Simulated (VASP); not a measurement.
A run of VASP 6.6.1 is set up as follows.

Contents of INCAR:

```
PREC = Accurate ; ENCUT = 300
EDIFF = 1E-7 ; ISMEAR = 1
SIGMA = 0.1 ; LREAL = False
LASPH = True ; NELM = 80
ALGO = Normal ; ISIF = 3
LWAVE = False ; LCHARG = False
GGA = PE ; IBRION = 2
NSW = 90 ; EDIFFG = -0.005
KPAR = 2
```

KPOINTS

```
Automatic mesh
0
Gamma
  7 7 7
```

The input POSCAR:

```
LaP2Ru2                                 
1.0
   -2.0235825461      2.0235825461      5.3985682789
    2.0235825461     -2.0235825461      5.3985682789
    2.0235825461      2.0235825461     -5.3985682789
  La              P               Ru            
     1     2     2
Direct
     0.0000000000000000    0.0000000000000000    0.0000000000000000
     0.6421538860884760    0.6421538860884760    0.0000000000000000
     0.3578461139115240    0.3578461139115240    0.0000000000000000
     0.7500000000000000    0.2500000000000000    0.5000000000000000
     0.2500000000000000    0.7500000000000000    0.5000000000000000
```

Potentials or basis: VASP PAW PBE potentials, release 64 (La, P, Ru).

Command:

```console
$ cat potpaw_PBE.64/La/POTCAR potpaw_PBE.64/P/POTCAR potpaw_PBE.64/Ru/POTCAR > POTCAR
$ mpirun -np 2 vasp_std > vasp.out
```

Question: What does it give for the relaxed cell?

Answer: a = 6.110 Å, b = 6.110 Å, c = 6.110 Å, α = 141.31°, β = 141.31°, γ = 55.87°.

Question: Predict the band gap on the k mesh.

Answer: None (metal or under the smearing width).

Question: What does it give for the relaxed volume?

Answer: 17.69 Å³/atom.

Final structure:
```
La P Ru
1.0
    -2.02398    2.02398    5.39848
     2.02398   -2.02398    5.39848
     2.02398    2.02398   -5.39848
La P Ru
1 2 2
Direct
  0.00000 0.00000 0.00000
  0.64218 0.64218 0.00000
  0.35782 0.35782 0.00000
  0.75000 0.25000 0.50000
  0.25000 0.75000 0.50000
```

Caveat: the cutoff is under 1.25 times the usual one of these potentials, so pressure, stress and relaxed cells hold a basis-set (Pulay) error. The run has no spin-orbit coupling, so splittings on La are missing.

The PBE cell relaxation behind this (5 atoms in its input) needed 37 s (wall time) on 2 MPI ranks of AMD EPYC 9R45 (Zen 5). The host was shared, so the time is rough.
